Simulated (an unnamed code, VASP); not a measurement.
# Ti3Sb: VASP beside the unnamed code, part 2 of 2

Wanted: the spread between two codes on one cell, functional and k mesh. The cell is taken from a series of runs on this material, whose earlier steps may have relaxed, scaled, displaced or heated it; both programs get it as it stands.

VASP 6.6.1 and the unnamed code.

So far: Set-up; the unnamed code: relaxation of cell and atoms, PBE.

## (3) VASP: relaxation of cell and atoms, PBE

Level of this step: PBE; plane waves and PAW (Ti_sv, Sb) (VASP).

The same cell, functional, mesh and smearing now go to VASP, with its own data sets.

Lines of VASP's logs that name or quote its potential files are left out.

Input file INCAR:

```
SYSTEM = Ti3Sb
PREC = Accurate
ENCUT = 500
EDIFF = 1E-07
NELM = 120
ISMEAR = 0
SIGMA = 0.1
LREAL = .FALSE.
ALGO = Normal
GGA = PE
NBANDS = 50
LASPH = .TRUE.
LORBIT = 11
LWAVE = .FALSE.
LCHARG = .FALSE.
ISIF = 3
IBRION = 2
NSW = 80
EDIFFG = -0.005
GGA_COMPAT = .FALSE.
NELMIN = 4
KPAR = 2
```

Input file POSCAR:

```
Ti3Sb
1.0
    5.2183000000      0.0000000000      0.0000000000
    0.0000000000      5.2183000000      0.0000000000
    0.0000000000      0.0000000000      5.2183000000
Ti Sb
6 2
Direct
    0.0000000000      0.5000000000      0.2500000000
    0.0000000000      0.5000000000      0.7500000000
    0.2500000000      0.0000000000      0.5000000000
    0.7500000000      0.0000000000      0.5000000000
    0.5000000000      0.7500000000      0.0000000000
    0.5000000000      0.2500000000      0.0000000000
    0.0000000000      0.0000000000      0.0000000000
    0.5000000000      0.5000000000      0.5000000000
```

Input file KPOINTS:

```
Automatic mesh
0
Gamma
6 6 6
0 0 0
```

Potentials, in the order of the species: Ti_sv and Sb (PBE family, release 64).

On the command line:

```sh
mpirun -np 2 vasp_std
```

Numbers of over 12 decimals in the logs are rounded to 6 here.

The program printed:

```text
[banner, memory and clock lines left out]
running    2 mpi-ranks, on    1 nodes
 distrk:  each k-point on    1 cores,    2 groups
 distr:  one band on    1 cores,    1 groups

 POSCAR found type information on POSCAR TiSb
 POSCAR found :  2 types and       8 ions
 LDA part: xc-table for (Slater+PW92), standard interpolation
 POSCAR, INCAR and KPOINTS ok, starting setup
 FFT: planning ... GRIDC
 FFT: planning ... GRID_SOFT
 FFT: planning ... GRID
 WAVECAR not read
 entering main loop
       N       E                     dE             d eps       ncg     rms          rms(c)
DAV:   1     0.109193093989E+04    0.10919E+04   -0.39153E+04  2000   0.186E+03
DAV:   2     0.890270689075E+02   -0.10029E+04   -0.98261E+03  2000   0.585E+02
DAV:   3    -0.437484313893E+02   -0.13278E+03   -0.12861E+03  3036   0.186E+02
DAV:   4    -0.626042383879E+02   -0.18856E+02   -0.18559E+02  3038   0.602E+01
DAV:   5    -0.641294327266E+02   -0.15252E+01   -0.15215E+01  3072   0.149E+01    0.219E+01
DAV:   6    -0.583668288780E+02    0.57626E+01   -0.30912E+01  2646   0.355E+01    0.582E+00
DAV:   7    -0.583457217068E+02    0.21107E-01   -0.22275E+00  2880   0.601E+00    0.373E+00
DAV:   8    -0.583273646229E+02    0.18357E-01   -0.37085E-01  2846   0.261E+00    0.836E-01
DAV:   9    -0.583288421500E+02   -0.14775E-02   -0.51050E-02  2654   0.120E+00    0.532E-01
DAV:  10    -0.583307789350E+02   -0.19368E-02   -0.14505E-02  2686   0.779E-01    0.987E-02
DAV:  11    -0.583309118513E+02   -0.13292E-03   -0.66498E-04  2998   0.169E-01    0.440E-02
DAV:  12    -0.583308861493E+02    0.25702E-04   -0.88732E-05  2810   0.346E-02    0.259E-02
DAV:  13    -0.583308821340E+02    0.40153E-05   -0.16622E-05  2406   0.300E-02    0.532E-03
DAV:  14    -0.583308816741E+02    0.45997E-06   -0.71721E-06  2636   0.138E-02    0.333E-03
DAV:  15    -0.583308822336E+02   -0.55955E-06   -0.62366E-07  2200   0.453E-03    0.946E-04
DAV:  16    -0.583308823737E+02   -0.14005E-06   -0.67147E-08  1424   0.137E-03    0.342E-04
DAV:  17    -0.583308823887E+02   -0.15043E-07   -0.22547E-08  1358   0.800E-04
   1 F= -.58330882E+02 E0= -.58292465E+02  d E =-.583309E+02
 curvature:   0.00 expect dE= 0.000E+00 dE for cont linesearch  0.000E+00
 trial: gam= 0.00000 g(F)=  0.198E-49 g(S)=  0.969E-04 ort = 0.000E+00 (trialstep = 0.100E+01)
 search vector abs. value=  0.969E-04
 bond charge predicted
       N       E                     dE             d eps       ncg     rms          rms(c)
DAV:   1    -0.583324653684E+02   -0.15830E-02   -0.41565E-02  2486   0.171E+00    0.320E-01
DAV:   2    -0.583310421776E+02    0.14232E-02   -0.10772E-02  2584   0.691E-01    0.113E-01
DAV:   3    -0.583308682319E+02    0.17395E-03   -0.73632E-04  2630   0.121E-01    0.380E-02
DAV:   4    -0.583308657149E+02    0.25170E-05   -0.38202E-04  2704   0.585E-02    0.137E-02
DAV:   5    -0.583308750880E+02   -0.93731E-05   -0.48895E-05  2686   0.321E-02    0.145E-02
DAV:   6    -0.583308789548E+02   -0.38668E-05   -0.10698E-05  2854   0.117E-02    0.105E-02
DAV:   7    -0.583308840546E+02   -0.50997E-05   -0.18221E-05  2170   0.180E-02    0.811E-03
DAV:   8    -0.583308842758E+02   -0.22124E-06   -0.58986E-06  2412   0.920E-03    0.785E-04
DAV:   9    -0.583308839760E+02    0.29983E-06   -0.33727E-07  1928   0.236E-03    0.833E-04
DAV:  10    -0.583308838073E+02    0.16870E-06   -0.69549E-08  1204   0.133E-03    0.669E-04
DAV:  11    -0.583308837565E+02    0.50768E-07   -0.43538E-08  1140   0.100E-03
   2 F= -.58330884E+02 E0= -.58292370E+02  d E =-.136781E-05
 trial-energy change:   -0.000001  1 .order   -0.000003   -0.000097    0.000091
 step:   0.5036(harm=  0.5145)  dis= 0.00000  next Energy=   -58.330907 (dE=-0.242E-04)
 bond charge predicted
       N       E                     dE             d eps       ncg     rms          rms(c)
DAV:   1    -0.583312922188E+02   -0.40841E-03   -0.10243E-02  2458   0.849E-01    0.159E-01
DAV:   2    -0.583309346450E+02    0.35757E-03   -0.26558E-03  2570   0.343E-01    0.565E-02
DAV:   3    -0.583308919353E+02    0.42710E-04   -0.18240E-04  2610   0.605E-02    0.188E-02
DAV:   4    -0.583308953278E+02   -0.33925E-05   -0.92238E-05  2696   0.284E-02    0.669E-03
DAV:   5    -0.583308993401E+02   -0.40123E-05   -0.12374E-05  2650   0.162E-02    0.729E-03
DAV:   6    -0.583309012258E+02   -0.18858E-05   -0.28510E-06  2242   0.625E-03    0.509E-03
DAV:   7    -0.583309059264E+02   -0.47006E-05   -0.48322E-06  2108   0.927E-03    0.385E-03
DAV:   8    -0.583309057885E+02    0.13788E-06   -0.13733E-06  2212   0.459E-03    0.445E-04
DAV:   9    -0.583309059699E+02   -0.18140E-06   -0.39528E-08  1104   0.111E-03    0.494E-04
DAV:  10    -0.583309060867E+02   -0.11680E-06   -0.43746E-08  1068   0.930E-04    0.296E-04
DAV:  11    -0.583309061032E+02   -0.16453E-07   -0.23241E-08  1064   0.789E-04
   3 F= -.58330906E+02 E0= -.58292440E+02  d E =-.237145E-04
 curvature:  -0.26 expect dE=-0.410E-08 dE for cont linesearch -0.410E-08
 trial: gam=-0.01266 g(F)=  0.231E-49 g(S)=  0.159E-07 ort = 0.124E-05 (trialstep = 0.901E+00)
 search vector abs. value=  0.103E-09
 reached required accuracy - stopping structural energy minimisation
```

OUTCAR, selected parts (step 3):

```text
ion  position               nearest neighbor table
   1  0.000  0.500  0.250-   2 2.61   2 2.61   8 2.92   7 2.92   7 2.92   8 2.92
   2  0.000  0.500  0.750-   1 2.61   1 2.61   8 2.92   7 2.92   7 2.92   8 2.92
   3  0.250  0.000  0.500-   4 2.61   4 2.61   8 2.92   7 2.92   8 2.92   7 2.92
   4  0.750  0.000  0.500-   3 2.61   3 2.61   8 2.92   7 2.92   8 2.92   7 2.92
   5  0.500  0.750  0.000-   6 2.61   6 2.61   8 2.92   8 2.92   7 2.92   7 2.92
   6  0.500  0.250  0.000-   5 2.61   5 2.61   8 2.92   8 2.92   7 2.92   7 2.92
   7  0.000  0.000  0.000-   1 2.92   2 2.92   3 2.92   4 2.92   5 2.92   6 2.92   3 2.92   4 2.92
                             1 2.92   2 2.92   5 2.92   6 2.92
   8  0.500  0.500  0.500-   1 2.92   2 2.92   3 2.92   4 2.92   5 2.92   6 2.92   5 2.92   6 2.92
                             3 2.92   4 2.92   1 2.92   2 2.92

  LATTYP: Found a simple cubic cell.
 ALAT       =     5.2183000000

 Subroutine GETGRP returns: Found 48 space group operations
 (whereof 24 operations were pure point group operations)

The static configuration has the point symmetry T_h .
 The point group associated with its full space group is O_h .

 Found     20 irreducible k-points:

   k-points           NKPTS =     20   k-points in BZ     NKDIM =     20   number of bands    NBANDS=     50

   dimension x,y,z NGX =    40 NGY =   40 NGZ =   40
   dimension x,y,z NGXF=    80 NGYF=   80 NGZF=   80

   ENCUT  =  500.0 eV  36.75 Ry    6.06 a.u.   9.51  9.51  9.51*2*pi/ulx,y,z

   NELECT =      82.0000    total number of electrons

 k-points in reciprocal lattice and weights: Automatic mesh
   0.00000000  0.00000000  0.00000000       0.005
   0.16666667  0.00000000  0.00000000       0.028
   0.33333333  0.00000000  0.00000000       0.028
   0.50000000  0.00000000  0.00000000       0.014
   0.16666667  0.16666667  0.00000000       0.056
   0.33333333  0.16666667  0.00000000       0.111
   0.50000000  0.16666667  0.00000000       0.056
   0.33333333  0.33333333  0.00000000       0.056
   0.50000000  0.33333333  0.00000000       0.056
[...]
0.50000000  0.50000000  0.33333333       0.028
   0.50000000  0.50000000  0.50000000       0.005

 average (electrostatic) potential at core
       1 -70.9470       2 -70.9470       3 -70.9470       4 -70.9470       5 -70.9470
       6 -70.9470       7 -83.0254       8 -83.0254

 E-fermi :   9.6483

 k-point     1 :       0.0000    0.0000    0.0000
  band No.  band energies     occupation
    ...
     38       8.3640      2.00000
     39       9.1155      2.00000
     40       9.3992      1.99957
     41       9.3992      1.99957
     42       9.3992      1.99957
     43       9.9600      0.00001
     44       9.9600      0.00001
     45      10.9480      0.00000
     46      11.7188      0.00000
     47      11.7188      0.00000
    ...

 k-point     2 :       0.1667    0.0000    0.0000
  band No.  band energies     occupation
    ...
     38       8.5892      2.00000
     39       9.1486      2.00000
     40       9.3940      1.99968
     41       9.3940      1.99968
     42       9.3992      1.99957
     43       9.9396      0.00004
     44       9.9426      0.00003
     45      11.2819      0.00000
     46      11.4209      0.00000
     47      11.6560      0.00000
    ...

 k-point     3 :       0.3333    0.0000    0.0000
  band No.  band energies     occupation
    ...
     39       9.2323      2.00000
     40       9.3310      1.99999
     41       9.3310      1.99999
     42       9.3833      1.99982
     43       9.6857      0.59700
     44       9.7853      0.05279
     45      10.8934      0.00000
     46      11.5782      0.00000
     47      11.5782      0.00000
     48      11.6403      0.00000
    ...

  Total        0.0009384      0.0009384      0.0009384      0.0000000      0.0000000      0.0000000
  in kB        0.0105739      0.0105739      0.0105739      0.0000000      0.0000000      0.0000000
  external PRESSURE =       0.0105739 kB  Pullay stress =       0.0000000 kB

  energy-cutoff  :      500.00
  volume of cell :      142.19
      direct lattice vectors                 reciprocal lattice vectors
     5.219459736 -0.000000000 -0.000000000     0.191590711  0.000000000 -0.000000000
     0.000000000  5.219459736  0.000000000     0.000000000  0.191590711 -0.000000000
     0.000000000  0.000000000  5.219459736     0.000000000 -0.000000000  0.191590711

 POSITION                                       TOTAL-FORCE (eV/Angst)
 -----------------------------------------------------------------------------------
      0.00000      2.60973      1.30486        -0.000000     -0.000000     -0.000000
      0.00000      2.60973      3.91459         0.000000      0.000000      0.000000
      1.30486      0.00000      2.60973         0.000000     -0.000000     -0.000000
      3.91459     -0.00000      2.60973        -0.000000     -0.000000     -0.000000
      2.60973      3.91459      0.00000        -0.000000      0.000000     -0.000000
      2.60973      1.30486      0.00000        -0.000000     -0.000000      0.000000
      0.00000      0.00000      0.00000         0.000000      0.000000     -0.000000
      2.60973      2.60973      2.60973         0.000000      0.000000     -0.000000
 -----------------------------------------------------------------------------------
    total drift:                               -0.000000     -0.000000      0.000000

  FREE ENERGIE OF THE ION-ELECTRON SYSTEM (eV)
  ---------------------------------------------------
  free  energy   TOTEN  =       -58.3309061032 eV

  energy  without entropy=      -58.2539741332  energy(sigma->0) =      -58.29244012

 reached required accuracy - stopping structural energy minimisation

 total charge
# of ion       s       p       d       tot
------------------------------------------
    1        2.197   6.110   1.982  10.289
    2        2.197   6.110   1.982  10.289
    3        2.197   6.110   1.982  10.289
    4        2.197   6.110   1.982  10.289
    5        2.197   6.110   1.982  10.289
    6        2.197   6.110   1.982  10.289
    7        1.066   1.402   0.079   2.547
    8        1.066   1.402   0.079   2.547
--------------------------------------------------
tot         15.311  39.465  12.052  66.828

[... 3 further parts left out ...]
```

CONTCAR:

```
Ti3Sb
   1.00000000000000
     5.2194597357318866   -0.0000000000000000   -0.0000000000000000
     0.0000000000000000    5.2194597357318866    0.0000000000000000
     0.0000000000000000    0.0000000000000000    5.2194597357318866
  Ti              Sb
     6     2
Direct
     0.0000000000000000    0.5000000000000000    0.2500000000000000
     0.0000000000000000    0.5000000000000000    0.7500000000000000
     0.2500000000000000    0.0000000000000000    0.5000000000000000
     0.7500000000000000    0.0000000000000000    0.5000000000000000
     0.5000000000000000    0.7500000000000000    0.0000000000000000
     0.5000000000000000    0.2500000000000000    0.0000000000000000
     0.0000000000000000    0.0000000000000000    0.0000000000000000
     0.5000000000000000    0.5000000000000000    0.5000000000000000
```

## (4) Side by side

Known differences besides the potentials themselves: the data sets hold 102 valence electrons in the unnamed code (on its default PAW (the set named soft_2) files) and 82 in VASP; the cutoff is 420 eV in the unnamed code and 500 eV in VASP; the unnamed code adds a Pulay correction to the stress that steers its cell, VASP none. Total energies have different zeros and are not compared.

Compared:

| quantity | unnamed code | VASP | difference |
| --- | --- | --- | --- |
| volume (Å³) | 142.18 | 142.19 | -0.01 % |
| edge a after relaxation, in the typed setting (Å) | 5.219 | 5.220 | +0.00 % |

## (5) Results

| Item | Value |
| --- | --- |
| difference in volume (relaxation of cell and atoms, PBE) | -0.0077 % |

The difference in volume is -0.0077 % (relaxation of cell and atoms, PBE), within the 1.2 % picked in this series as the mark of a large difference, as far as the stopping tolerances let one tell. The data sets hold unlike numbers of valence electrons (102 in the unnamed code and 82 in VASP), so part of the differences may come from the potentials. Such differences can come from data sets, numerical settings and the points named under the comparisons, not from the functional's error against experiment.

[Lines on the potential files, build, host, timing and source positions are cut from VASP's logs without a mark.]

[Logs are printed without paths, hosts, clocks, repeated set-up lines and the standing remarks that a program may print on its own settings, such as how far it seeks lower states.]

[Hosts, paths, dates, database ids (printed as entryN), source tags and the programs' standing remarks are cut or masked in the printed files.]

[VASP runs that did not converge can be left out without a line of their own.]
